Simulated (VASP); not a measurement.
# G0W0 gap of BAs against strain, part 3 of 4

Wanted: the deformation potential of the gap of BAs, from G0W0. The cell is of the zinc-blende type, one of the forms listed for this formula. The start is a cell from a database of measured crystal structures.

VASP 6.6.1, plane waves and PAW; the level of theory is named at each step.

So far, quasiparticle gap on the mesh (eV): step 4 (G0W0) 1.87. Also gap on the k-mesh (eV): step 3 (empty bands) 1.26; step 5 (ground state of a strained cell, scale 0.94) 1.21.

**7. G0W0, scale 0.94**

This step: G0W0 on PBE; plane waves and PAW (As_GW, B_GW) (VASP 6.6.1).

G0W0 on the strained cell, with unchanged settings.

INCAR

```
SYSTEM = BAs
PREC = Accurate
ENCUT = 340
ISMEAR = 0
SIGMA = 0.01
LREAL = .FALSE.
GGA = PE
NBANDS = 120
ALGO = EVGW0
NELMGW = 1
ENCUTGW = 150
NOMEGA = 48
PRECFOCK = Fast
NBANDSGW = 16
LWAVE = .FALSE.
LCHARG = .FALSE.
```

POSCAR

```
BAs
1.0
    0.0000000000      2.3397414207      2.3397414207
    2.3397414207      0.0000000000      2.3397414207
    2.3397414207      2.3397414207      0.0000000000
As B
1 1
Direct
    0.7500000000      0.7500000000      0.7500000000
    0.0000000000      0.0000000000      0.0000000000
```

KPOINTS

```
Automatic mesh
0
Gamma
6 6 6
0 0 0
```

The projector-augmented-wave data sets are As_GW and B_GW (PBE family, release 64).

Launch:

```bash
mpirun -np 8 vasp_std
```

The log of the run:

```text
[banner, memory and clock lines left out]
running    8 mpi-ranks, on    1 nodes
[...]
[... a notice as in an earlier step ...]

 [... a notice as in an earlier step ...]

 LDA part: xc-table for (Slater+PW92), standard interpolation
 found WAVECAR, reading the header
 POSCAR, INCAR and KPOINTS ok, starting setup
[...]
reading WAVECAR
 the WAVECAR file was read successfully
 initial charge from wavefunction
 available memory per node:     32.09 GB, setting MAXMEM to     32864

 The Fermi energy was updated, please check that it is located mid-gap
 values below the HOMO (VB) or above the LUMO (CB) will cause erroneous energies
 E-fermi :   7.4844

 calculate exact exchange contribution
 the WAVEDER file was read successfully
energies w=
    0.000    0.000    0.550    0.000    1.098    0.000    1.642    0.000
    2.179    0.000    2.708    0.000    3.229    0.000    3.740    0.000
    4.241    0.000    4.733    0.000    5.217    0.000    5.692    0.000
[...]
total number of BLAS operations        648.35 Gflops
NQ=  12   -0.3333    0.3333    0.0000,
|.........|.........|.........|.........|.........|.........|.........|.........
 performed       7655000 updates of chi_q(r,r)
 total number of BLAS operations        707.96 Gflops
NQ=  13    0.5000    0.5000    0.0000,
|.........|.........|.........|.........|.........|.........|.........|.........
 performed       8032000 updates of chi_q(r,r)
 total number of BLAS operations        743.14 Gflops
NQ=  14    0.5000    0.3333    0.1667,
|.........|.........|.........|.........|.........|.........|.........|.........
 performed       9000000 updates of chi_q(r,r)
 total number of BLAS operations        831.85 Gflops
NQ=  15   -0.3333    0.3333    0.1667,
|.........|.........|.........|.........|.........|.........|.........|.........
 performed       9907000 updates of chi_q(r,r)
 total number of BLAS operations        916.48 Gflops
NQ=  16   -0.3333    0.5000    0.1667,
|.........|.........|.........|.........|.........|.........|.........|.........
 performed      10641000 updates of chi_q(r,r)
 total number of BLAS operations        980.01 Gflops
 resolving degeneracies of screened two electron integrals

 calculate QP shifts <psi_nk| G(iteration)W_0 |psi_nk>: iteration 1
 entering main loop
```

Run time: 37 s. Hardware: 8 MPI ranks of AMD EPYC 9R45, shared host; peak memory 1.2 GiB.

From OUTCAR (step 7):

```text
 QP shifts <psi_nk| G(iteration)W_0 |psi_nk>: iteration 1
 for sc-GW calculations column KS-energies equals QP-energies in previous step
 and V_xc(KS)=  KS-energies - (<T + V_ion + V_H > + <T+V_H+V_ion>^1  + <V_x>^1)
 k-point   1 :       0.0000    0.0000    0.0000
  band No.  KS-energies  QP-energies   sigma(KS)   V_xc(KS)     V^pw_x(r,r')   Z            occupation Imag(sigma)
      1      -9.1143      -9.9359     -12.9493     -11.7839     -19.8833       0.7050       2.0000       1.2904
      2       6.8792       6.3359     -13.4491     -12.7625     -14.1937       0.7913       2.0000       0.0749
      3       6.8792       6.3359     -13.4491     -12.7625     -14.1937       0.7913       2.0000       0.0749
      4       6.8792       6.3359     -13.4491     -12.7625     -14.1937       0.7913       2.0000       0.0749
      5      10.2246      10.5267     -11.1667     -11.5495      -6.9041       0.7892       0.0000      -0.0596
      6      10.2246      10.5267     -11.1667     -11.5495      -6.9041       0.7892       0.0000      -0.0596
      7      10.2246      10.5267     -11.1667     -11.5495      -6.9041       0.7892       0.0000      -0.0596
      8      12.3310      12.8941     -11.9635     -12.7040      -6.4710       0.7603       0.0000      -0.1080
    ...

[... 2 parts as in an earlier step ...]

[... 1 further part left out ...]
[key lines of the parts left out:]
E-fermi :   7.4844
```

The gap is now 1.826 eV, -47 meV against the unstrained cell. Spin-orbit coupling is left out.

**8. Ground state of a strained cell, scale 0.97**

This step: PBE; plane waves and PAW (As_GW, B_GW) (VASP 6.6.1).

The volume is scaled by 0.97, at the same cutoff, mesh and band count, and the chain is run again.

INCAR

```
SYSTEM = BAs
PREC = Accurate
ENCUT = 340
EDIFF = 1E-08
NELM = 100
ISMEAR = 0
SIGMA = 0.01
LREAL = .FALSE.
ALGO = Normal
GGA = PE
NBANDS = 10
LORBIT = 11
LWAVE = .TRUE.
LCHARG = .FALSE.
KPAR = 8
```

POSCAR

```
BAs
1.0
    0.0000000000      2.3643720878      2.3643720878
    2.3643720878      0.0000000000      2.3643720878
    2.3643720878      2.3643720878      0.0000000000
As B
1 1
Direct
    0.7500000000      0.7500000000      0.7500000000
    0.0000000000      0.0000000000      0.0000000000
```

KPOINTS is that of step 7.

Launch:

```bash
mpirun -np 8 vasp_std
```

The log of the run:

```text
[... set-up lines as in an earlier step ...]
 entering main loop
       N       E                     dE             d eps       ncg     rms          rms(c)
DAV:   1     0.698114565837E+01    0.69811E+01   -0.32520E+03   320   0.580E+02
DAV:   2    -0.116238784946E+02   -0.18605E+02   -0.18134E+02   498   0.101E+02
DAV:   3    -0.120799395572E+02   -0.45606E+00   -0.45479E+00   380   0.141E+01
DAV:   4    -0.120844780399E+02   -0.45385E-02   -0.45382E-02   436   0.156E+00
[...]
DAV:  11    -0.113518265473E+02    0.72934E-06   -0.60973E-06   394   0.147E-02    0.413E-03
DAV:  12    -0.113518270224E+02   -0.47508E-06   -0.18477E-06   356   0.964E-03    0.606E-04
DAV:  13    -0.113518270258E+02   -0.34240E-08   -0.53988E-08   396   0.161E-03
   1 F= -.11351827E+02 E0= -.11351827E+02  d E =-.137214E-36
 writing wavefunctions
```

Elapsed: 1.2 s, on 8 MPI ranks; peak memory 0.73 GiB; 4.5 s of CPU time.

From OUTCAR (step 8):

```text
  Total        1.2565188      1.2565188      1.2565188      0.0000000      0.0000000     -0.0000000
  in kB       76.1556432     76.1556432     76.1556432      0.0000000      0.0000000     -0.0000000
  external PRESSURE =      76.1556432 kB  Pullay stress =       0.0000000 kB

 POSITION                                       TOTAL-FORCE (eV/Angst)
 -----------------------------------------------------------------------------------
      3.54656      3.54656      3.54656        -0.000000     -0.000000     -0.000000
      0.00000      0.00000      0.00000         0.000000      0.000000      0.000000
 -----------------------------------------------------------------------------------
    total drift:                               -0.000001     -0.000001     -0.000001

  FREE ENERGIE OF THE ION-ELECTRON SYSTEM (eV)
  ---------------------------------------------------
  free  energy   TOTEN  =       -11.3518270258 eV

  energy  without entropy=      -11.3518270258  energy(sigma->0) =      -11.35182703

[... 1 part as in an earlier step ...]

[... 2 further parts left out ...]
[key lines of the parts left out:]
E-fermi :   6.6050
```

The run ends at a pressure of 7.62 GPa.

**9. Empty bands, scale 0.97**

The empty bands are made again, for the run that follows.

INCAR

```
SYSTEM = BAs
PREC = Accurate
ENCUT = 340
ISMEAR = 0
SIGMA = 0.01
LREAL = .FALSE.
GGA = PE
NBANDS = 120
ALGO = Exact
NELM = 1
LWAVE = .TRUE.
LCHARG = .FALSE.
LOPTICS = .TRUE.
NEDOS = 1000
CSHIFT = 0.1
```

POSCAR is that of step 8.

KPOINTS is that of step 8.

Launch:

```bash
mpirun -np 8 vasp_std
```

The log of the run:

```text
[... set-up lines as in an earlier step ...]
 entering main loop
       N       E                     dE             d eps       ncg     rms          rms(c)
DIA:   1    -0.113518271224E+02   -0.11352E+02    0.00000E+00     0   0.000E+00
   1 F= -.11351827E+02 E0= -.11351827E+02  d E =-.163094E-26
 writing wavefunctions
 optical routines
 imaginary and real dielectric function
 recalculating local potential from charge density
 direction            1
 direction            2
 direction            3
```

Wall time 1.8 s (8 MPI ranks); peak memory 0.68 GiB.

OUTCAR, selected parts (step 9):

```text
  Total        1.2570887      1.2570887      1.2570887      0.0000000      0.0000000     -0.0000000
  in kB       76.1901838     76.1901838     76.1901838      0.0000000      0.0000000     -0.0000000
  external PRESSURE =      76.1901838 kB  Pullay stress =       0.0000000 kB

 POSITION                                       TOTAL-FORCE (eV/Angst)
 -----------------------------------------------------------------------------------
      3.54656      3.54656      3.54656        -0.000000      0.000000      0.000000
      0.00000      0.00000      0.00000         0.000000     -0.000000     -0.000000
 -----------------------------------------------------------------------------------
    total drift:                               -0.000001     -0.000001     -0.000001

  FREE ENERGIE OF THE ION-ELECTRON SYSTEM (eV)
  ---------------------------------------------------
  free  energy   TOTEN  =       -11.3518271224 eV

  energy  without entropy=      -11.3518271224  energy(sigma->0) =      -11.35182712

[... 2 parts as in an earlier step ...]

[... 1 further part left out ...]
[key lines of the parts left out:]
E-fermi :   6.5904
```

**10. G0W0, scale 0.97**

This step: G0W0 on PBE; plane waves and PAW (As_GW, B_GW) (VASP 6.6.1).

INCAR

```
SYSTEM = BAs
PREC = Accurate
ENCUT = 340
ISMEAR = 0
SIGMA = 0.01
LREAL = .FALSE.
GGA = PE
NBANDS = 120
ALGO = EVGW0
NELMGW = 1
ENCUTGW = 150
NOMEGA = 48
PRECFOCK = Fast
NBANDSGW = 16
LWAVE = .FALSE.
LCHARG = .FALSE.
```

POSCAR is that of step 9.

KPOINTS is that of step 9.

Launch:

```bash
mpirun -np 8 vasp_std
```

The log of the run:

```text
[banner, memory and clock lines left out]
running    8 mpi-ranks, on    1 nodes
[...]
[... a notice as in an earlier step ...]

 [... a notice as in an earlier step ...]

 LDA part: xc-table for (Slater+PW92), standard interpolation
 found WAVECAR, reading the header
 POSCAR, INCAR and KPOINTS ok, starting setup
[...]
reading WAVECAR
 the WAVECAR file was read successfully
 initial charge from wavefunction
 available memory per node:     32.40 GB, setting MAXMEM to     33177

 The Fermi energy was updated, please check that it is located mid-gap
 values below the HOMO (VB) or above the LUMO (CB) will cause erroneous energies
 E-fermi :   7.1365

 calculate exact exchange contribution
 the WAVEDER file was read successfully
energies w=
    0.000    0.000    0.539    0.000    1.076    0.000    1.609    0.000
    2.136    0.000    2.655    0.000    3.165    0.000    3.666    0.000
    4.157    0.000    4.640    0.000    5.114    0.000    5.580    0.000
[...]
total number of BLAS operations        675.09 Gflops
NQ=  12   -0.3333    0.3333    0.0000,
|.........|.........|.........|.........|.........|.........|.........|.........
 performed       7655000 updates of chi_q(r,r)
 total number of BLAS operations        743.24 Gflops
NQ=  13    0.5000    0.5000    0.0000,
|.........|.........|.........|.........|.........|.........|.........|.........
 performed       8032000 updates of chi_q(r,r)
 total number of BLAS operations        783.83 Gflops
NQ=  14    0.5000    0.3333    0.1667,
|.........|.........|.........|.........|.........|.........|.........|.........
 performed       9000000 updates of chi_q(r,r)
 total number of BLAS operations        877.58 Gflops
NQ=  15   -0.3333    0.3333    0.1667,
|.........|.........|.........|.........|.........|.........|.........|.........
 performed       9907000 updates of chi_q(r,r)
 total number of BLAS operations        962.21 Gflops
NQ=  16   -0.3333    0.5000    0.1667,
|.........|.........|.........|.........|.........|.........|.........|.........
 performed      10641000 updates of chi_q(r,r)
 total number of BLAS operations       1025.74 Gflops
 resolving degeneracies of screened two electron integrals

 calculate QP shifts <psi_nk| G(iteration)W_0 |psi_nk>: iteration 1
 entering main loop
```

Elapsed: 38 s, on 8 MPI ranks; peak memory 1.2 GiB.

From OUTCAR (step 10):

```text
 QP shifts <psi_nk| G(iteration)W_0 |psi_nk>: iteration 1
 for sc-GW calculations column KS-energies equals QP-energies in previous step
 and V_xc(KS)=  KS-energies - (<T + V_ion + V_H > + <T+V_H+V_ion>^1  + <V_x>^1)
 k-point   1 :       0.0000    0.0000    0.0000
  band No.  KS-energies  QP-energies   sigma(KS)   V_xc(KS)     V^pw_x(r,r')   Z            occupation Imag(sigma)
      1      -9.1768      -9.9734     -12.8537     -11.7175     -19.7390       0.7011       2.0000       1.2624
      2       6.5182       5.9780     -13.3569     -12.6726     -14.0909       0.7894       2.0000       0.0740
      3       6.5182       5.9780     -13.3569     -12.6726     -14.0909       0.7894       2.0000       0.0740
      4       6.5182       5.9780     -13.3569     -12.6726     -14.0909       0.7894       2.0000       0.0740
      5       9.8216      10.1194     -11.0890     -11.4676      -6.8295       0.7867       0.0000      -0.0595
      6       9.8216      10.1194     -11.0890     -11.4676      -6.8295       0.7867       0.0000      -0.0595
      7       9.8216      10.1194     -11.0890     -11.4676      -6.8295       0.7867       0.0000      -0.0595
      8      11.5609      12.1173     -11.9295     -12.6626      -6.5690       0.7591       0.0000      -0.0996
    ...

[... 2 parts as in an earlier step ...]

[... 1 further part left out ...]
[key lines of the parts left out:]
E-fermi :   7.1365
```

The gap is now 1.849 eV, -23 meV against the unstrained cell. Spin-orbit coupling is left out.

**11. Ground state of a strained cell, scale 1.03**

This step: PBE; plane waves and PAW (As_GW, B_GW) (VASP 6.6.1).

The volume is scaled by 1.03, at the same cutoff, mesh and band count, and the chain is run again.

INCAR

```
SYSTEM = BAs
PREC = Accurate
ENCUT = 340
EDIFF = 1E-08
NELM = 100
ISMEAR = 0
SIGMA = 0.01
LREAL = .FALSE.
ALGO = Normal
GGA = PE
NBANDS = 10
LORBIT = 11
LWAVE = .TRUE.
LCHARG = .FALSE.
KPAR = 8
```

POSCAR

```
BAs
1.0
    0.0000000000      2.4121500529      2.4121500529
    2.4121500529      0.0000000000      2.4121500529
    2.4121500529      2.4121500529      0.0000000000
As B
1 1
Direct
    0.7500000000      0.7500000000      0.7500000000
    0.0000000000      0.0000000000      0.0000000000
```

KPOINTS is that of step 10.

Launch:

```bash
mpirun -np 8 vasp_std
```

The log of the run:

```text
[... set-up lines as in an earlier step ...]
 entering main loop
       N       E                     dE             d eps       ncg     rms          rms(c)
DAV:   1     0.701018634162E+01    0.70102E+01   -0.32472E+03   320   0.571E+02
DAV:   2    -0.115250687415E+02   -0.18535E+02   -0.17704E+02   490   0.972E+01
DAV:   3    -0.119959858908E+02   -0.47092E+00   -0.47044E+00   390   0.145E+01
DAV:   4    -0.119988299532E+02   -0.28441E-02   -0.28436E-02   436   0.137E+00
[...]
DAV:  11    -0.113886944659E+02    0.78867E-06   -0.81473E-06   390   0.162E-02    0.429E-03
DAV:  12    -0.113886951789E+02   -0.71295E-06   -0.22211E-06   366   0.103E-02    0.612E-04
DAV:  13    -0.113886951701E+02    0.87597E-08   -0.61580E-08   408   0.172E-03
   1 F= -.11388695E+02 E0= -.11388695E+02  d E =-.254880E-17
 writing wavefunctions
```

Elapsed: 1.6 s, on 8 MPI ranks; peak memory 0.86 GiB.

OUTCAR, selected parts (step 11):

```text
  Total       -0.1946851     -0.1946851     -0.1946851     -0.0000000     -0.0000000      0.0000000
  in kB      -11.1122074    -11.1122074    -11.1122074     -0.0000000     -0.0000000      0.0000000
  external PRESSURE =     -11.1122074 kB  Pullay stress =       0.0000000 kB

 POSITION                                       TOTAL-FORCE (eV/Angst)
 -----------------------------------------------------------------------------------
      3.61823      3.61823      3.61823         0.000000      0.000000     -0.000000
      0.00000      0.00000      0.00000        -0.000000     -0.000000      0.000000
 -----------------------------------------------------------------------------------
    total drift:                               -0.000000     -0.000000     -0.000000

  FREE ENERGIE OF THE ION-ELECTRON SYSTEM (eV)
  ---------------------------------------------------
  free  energy   TOTEN  =       -11.3886951701 eV

  energy  without entropy=      -11.3886951701  energy(sigma->0) =      -11.38869517

[... 1 part as in an earlier step ...]

[... 2 further parts left out ...]
[key lines of the parts left out:]
E-fermi :   5.9061
```

The run ends at a pressure of -1.11 GPa.

**12. Empty bands, scale 1.03**

The empty bands are made again, for the run that follows.

INCAR

```
SYSTEM = BAs
PREC = Accurate
ENCUT = 340
ISMEAR = 0
SIGMA = 0.01
LREAL = .FALSE.
GGA = PE
NBANDS = 120
ALGO = Exact
NELM = 1
LWAVE = .TRUE.
LCHARG = .FALSE.
LOPTICS = .TRUE.
NEDOS = 1000
CSHIFT = 0.1
```

POSCAR is that of step 11.

KPOINTS is that of step 11.

Launch:

```bash
mpirun -np 8 vasp_std
```

The log of the run:

```text
[... set-up lines as in an earlier step ...]
 entering main loop
       N       E                     dE             d eps       ncg     rms          rms(c)
DIA:   1    -0.113886952681E+02   -0.11389E+02    0.00000E+00     0   0.000E+00
   1 F= -.11388695E+02 E0= -.11388695E+02  d E =-.630565E-22
 writing wavefunctions
 optical routines
 imaginary and real dielectric function
 recalculating local potential from charge density
 direction            1
 direction            2
 direction            3
```

Elapsed: 2 s, on 8 MPI ranks; peak memory 0.7 GiB; 10 s of CPU time.

OUTCAR, selected parts (step 12):

```text
  Total       -0.1940784     -0.1940784     -0.1940784      0.0000000     -0.0000000      0.0000000
  in kB      -11.0775786    -11.0775786    -11.0775786      0.0000000     -0.0000000      0.0000000
  external PRESSURE =     -11.0775786 kB  Pullay stress =       0.0000000 kB

 POSITION                                       TOTAL-FORCE (eV/Angst)
 -----------------------------------------------------------------------------------
      3.61823      3.61823      3.61823        -0.000000      0.000000     -0.000000
      0.00000      0.00000      0.00000         0.000000     -0.000000      0.000000
 -----------------------------------------------------------------------------------
    total drift:                               -0.000000     -0.000000     -0.000000

  FREE ENERGIE OF THE ION-ELECTRON SYSTEM (eV)
  ---------------------------------------------------
  free  energy   TOTEN  =       -11.3886952681 eV

  energy  without entropy=      -11.3886952681  energy(sigma->0) =      -11.38869527

[... 2 parts as in an earlier step ...]

[... 1 further part left out ...]
[key lines of the parts left out:]
E-fermi :   5.9149
```

(Part 3 of 4 ends here.)

[Lines on the potential files, build, host, timing and source positions are cut from VASP's logs without a mark.]

[Logs are printed without paths, hosts, clocks, repeated set-up lines and the standing remarks that a program may print on its own settings, such as how far it seeks lower states.]

[Hosts, paths, dates, database ids (printed as entryN), source tags and the programs' standing remarks are cut or masked in the printed files.]

[Pressures printed for these runs are not shown converged in the cutoff: they can be off by several GPa and have the wrong sign.]

[In band tables of VASP the shares of atoms and orbitals are scaled to a sum of 1 inside the atoms' spheres.]
